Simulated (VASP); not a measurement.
# HfW2: the relaxed cell at several levels, part 3 of 3

Which functional gives the lattice of HfW2 as experiment finds it, and is a dearer one worth its cost? The start is a cell from a database of measured crystal structures.

VASP 6.6.1, plane waves and PAW; the level of theory is named at each step.

Still holding for the runs below: The k-mesh is coarse for a metal.

So far. Step 3 (Relaxation with LDA): It ends at 17.48 Å³/atom, -3.8 % from the start, with -0.06 GPa left. The conventional cell has a = 7.486 Å. Step 4 (Relaxation with PBE): It ends at 18.24 Å³/atom, +0.4 % from the start, with 0.00 GPa left. The conventional cell has a = 7.593 Å.

## (5) Relaxation with r2SCAN (continued)

Level of this step: r2SCAN; plane waves and PAW (Hf_pv, W) (VASP).

Relaxation path:

| step | energy less that of the first step (eV) | largest force (eV/Å) | pressure (GPa) | volume (Å³) |
| --- | --- | --- | --- | --- |
| 1 | 0.0000 | 0.0000 | -2.37 | 108.99 |
| 2 | 0.0608 | 0.0000 | 7.33 | 104.80 |
| 3 | -0.0082 | 0.0000 | -0.02 | 107.90 |

| conventional cell, symmetrised | before | after | change |
| --- | --- | --- | --- |
| a (Å) | 7.582 | 7.557 | -0.3 % |
| b (Å) | 7.582 | 7.557 | -0.3 % |
| c (Å) | 7.582 | 7.557 | -0.3 % |
| volume (Å³/atom) | 18.16 | 17.98 | -1.0 % |

Final coordinates:

```cif
data_structure
_symmetry_space_group_name_H-M 'P 1'
_symmetry_Int_Tables_number 1
_cell_length_a 5.3437
_cell_length_b 5.3437
_cell_length_c 5.3437
_cell_angle_alpha 60.000
_cell_angle_beta 60.000
_cell_angle_gamma 60.000
_cell_volume 107.90
loop_
_atom_site_label
_atom_site_type_symbol
_atom_site_fract_x
_atom_site_fract_y
_atom_site_fract_z
_atom_site_occupancy
Hf1 Hf 0.00000 0.00000 0.00000 1
Hf2 Hf 0.25000 0.25000 0.25000 1
W3 W 0.62500 0.62500 0.62500 1
W4 W 0.12500 0.62500 0.62500 1
W5 W 0.62500 0.62500 0.12500 1
W6 W 0.62500 0.12500 0.62500 1
```

It ends at 17.98 Å³/atom, -1.0 % from the start, with -0.02 GPa left. The conventional cell has a = 7.557 Å.

## (6) Relaxation with PBEsol + D3(BJ)

This step: PBEsol with D3(BJ); plane waves and PAW (Hf_pv, W) (VASP 6.6.1).

A dispersion term adds the long-range attraction that semilocal functionals lack. D3 with Becke-Johnson damping keeps a finite attraction at short range.

Input file INCAR:

```
SYSTEM = HfW2
PREC = Accurate
ENCUT = 520
EDIFF = 1E-06
NELM = 100
ISMEAR = -1
SIGMA = 0.05
LREAL = .FALSE.
ALGO = Normal
GGA = PS
IVDW = 12
NBANDS = 28
LASPH = .TRUE.
LORBIT = 11
LWAVE = .FALSE.
LCHARG = .FALSE.
KPAR = 2
IBRION = 2
NSW = 60
ISIF = 3
EDIFFG = -0.01
```

Input file POSCAR:

```
HfW2
1.0
    0.0000000000      3.7912500000      3.7912500000
    3.7912500000      0.0000000000      3.7912500000
    3.7912500000      3.7912500000      0.0000000000
Hf W
2 4
Direct
    0.0000000000      0.0000000000      0.0000000000
    0.2500000000      0.2500000000      0.2500000000
    0.6250000000      0.6250000000      0.6250000000
    0.1250000000      0.6250000000      0.6250000000
    0.6250000000      0.6250000000      0.1250000000
    0.6250000000      0.1250000000      0.6250000000
```

Input file KPOINTS:

```
Automatic mesh
0
Gamma
6 6 6
0 0 0
```

PAW data sets: Hf_pv and W (PBE family, release 64).

The run is started by

```bash
> mpirun -np 2 vasp_std
```

The log of the run:

```text
[banner, memory and clock lines left out]
running    2 mpi-ranks, on    1 nodes
[...]
[... a notice as in an earlier step ...]

 LDA part: xc-table for (Slater+PW92), standard interpolation
 POSCAR, INCAR and KPOINTS ok, starting setup
[...]
entering main loop
       N       E                     dE             d eps       ncg     rms          rms(c)
[... 13 cycles as in an earlier step ...]
   1 F= -.81319677E+02 E0= -.81305734E+02  d E =-.813197E+02
[... from here on, the cycles between the ionic steps are left out ...]
   2 F= -.79689503E+02 E0= -.79678982E+02  d E =0.163017E+01
   3 F= -.81515373E+02 E0= -.81501389E+02  d E =-.195696E+00
   4 F= -.81515986E+02 E0= -.81501998E+02  d E =-.196309E+00
   5 F= -.81515980E+02 E0= -.81501987E+02  d E =-.196302E+00
   6 F= -.81515866E+02 E0= -.81501877E+02  d E =0.113572E-03
   7 F= -.81516003E+02 E0= -.81502013E+02  d E =-.238168E-04
[...]
reached required accuracy - stopping structural energy minimisation
```

It took 2.1 min on 2 MPI ranks of Intel Xeon Platinum 8259CL at 2.50GHz (Skylake/Cascade Lake), shared host; peak memory 0.54 GiB; 4 min of CPU time.

Parts of OUTCAR (step 6):

```text
 Edisp (eV)   -4.05177

 Edisp (eV)   -4.05716

  Total       0.00267     0.00267     0.00267     0.00000     0.00000     0.00000
  in kB       0.04119     0.04119     0.04119     0.00000     0.00000     0.00000
  external pressure =        0.04 kB  Pullay stress =        0.00 kB

 POSITION                                       TOTAL-FORCE (eV/Angst)
 -----------------------------------------------------------------------------------
      0.00000      0.00000      0.00000        -0.000000     -0.000000     -0.000000
      1.86440      1.86440      1.86440         0.000000      0.000000      0.000000
      4.66100      4.66100      4.66100        -0.000000     -0.000000     -0.000000
      4.66100      2.79660      2.79660        -0.000000     -0.000000     -0.000000
      2.79660      2.79660      4.66100        -0.000000     -0.000000     -0.000000
      2.79660      4.66100      2.79660        -0.000000     -0.000000     -0.000000
 -----------------------------------------------------------------------------------
    total drift:                               -0.000000     -0.000000      0.000000

  FREE ENERGIE OF THE ION-ELECTRON SYSTEM (eV)
  ---------------------------------------------------
  free  energy   TOTEN  =       -81.5160033249 eV

  energy  without entropy=      -81.4880223617  energy(sigma->0) =      -81.50201284

[... 2 parts as in an earlier step ...]

[... 2 further parts left out ...]
[key lines of the parts left out:]
E-fermi :   6.2833
```

Dispersion corrections of this kind ignore metallic screening and tend to overbind metals.

It ends at 17.28 Å³/atom, -4.9 % from the start, with 0.00 GPa left. The conventional cell has a = 7.458 Å. Against plain PBEsol, the dispersion term moves a by -0.8 %.

## (7) The cells as a table

This step: relaxed cells at several levels; plane waves and PAW (VASP 6.6.1).

Derived from the runs above.

Lengths are those of the conventional cell; cost is the wall time of each run, as given at its step, times its ranks, without the set-up around it. Results by level, by row:

| level | volume (Å³/atom) | change from the start (%) | a (Å) | cost (core minutes) |
| --- | --- | --- | --- | --- |
| PBEsol | 17.72 | -2.4 | 7.52 | 2.8 |
| LDA | 17.48 | -3.8 | 7.486 | 2.37 |
| PBE | 18.24 | 0.4 | 7.593 | 2.17 |
| r2SCAN | 17.98 | -1 | 7.557 | 8.87 |
| PBEsol + D3(BJ) | 17.28 | -4.9 | 7.458 | 4.27 |

## (8) What came out

```
volume, PBEsol          : 17.72 Å³/atom
volume, LDA             : 17.48 Å³/atom
volume, PBE             : 18.24 Å³/atom
volume, r2SCAN          : 17.98 Å³/atom
volume, PBEsol + D3(BJ) : 17.28 Å³/atom
```

In words: For HfW2 the levels give volumes between 17.28 Å³/atom (PBEsol + D3(BJ)) and 18.24 Å³/atom (PBE), a spread of 5.5 %, while the cost of the finished runs spans a factor of 4.1. Against the volume of the start, a cell from experiment, PBE comes nearest (+0.4 %) and PBEsol + D3(BJ) lies farthest (-4.9 %); thermal expansion is in that cell alone. Within 2 % of it: PBE and r2SCAN. The costs hold the number of ionic steps as well as the price of the functional. Adding D3(BJ) to PBEsol changes the volume by -2.5 % (a by -0.8 %). Pairwise corrections of the D and TS kind ignore the screening in a metal, so they may overbind here. Within 0.02 Å all end in space group Fd-3m; the runs can't lower the symmetry of the start. The k-sampling is coarse for a metal, so the Fermi level, pressures and the shape of the cell carry errors. Spin-orbit coupling is left out. Each is a single relaxation on the plane waves of the start cell, so larger changes of volume carry a basis-set error that was not tested here. Zero-point and thermal expansion are not included.

[Lines on the potential files, build, host, timing and source positions are cut from VASP's logs without a mark.]

[Logs are printed without paths, hosts, clocks, repeated set-up lines and the standing remarks that a program may print on its own settings, such as how far it seeks lower states.]

[Hosts, paths, dates, database ids (printed as entryN), source tags and the programs' standing remarks are cut or masked in the printed files.]

[A measured line is paired with the nearest computed mode of its activity, which favours agreement.]

[In band tables of VASP the shares of atoms and orbitals are scaled to a sum of 1 inside the atoms' spheres.]
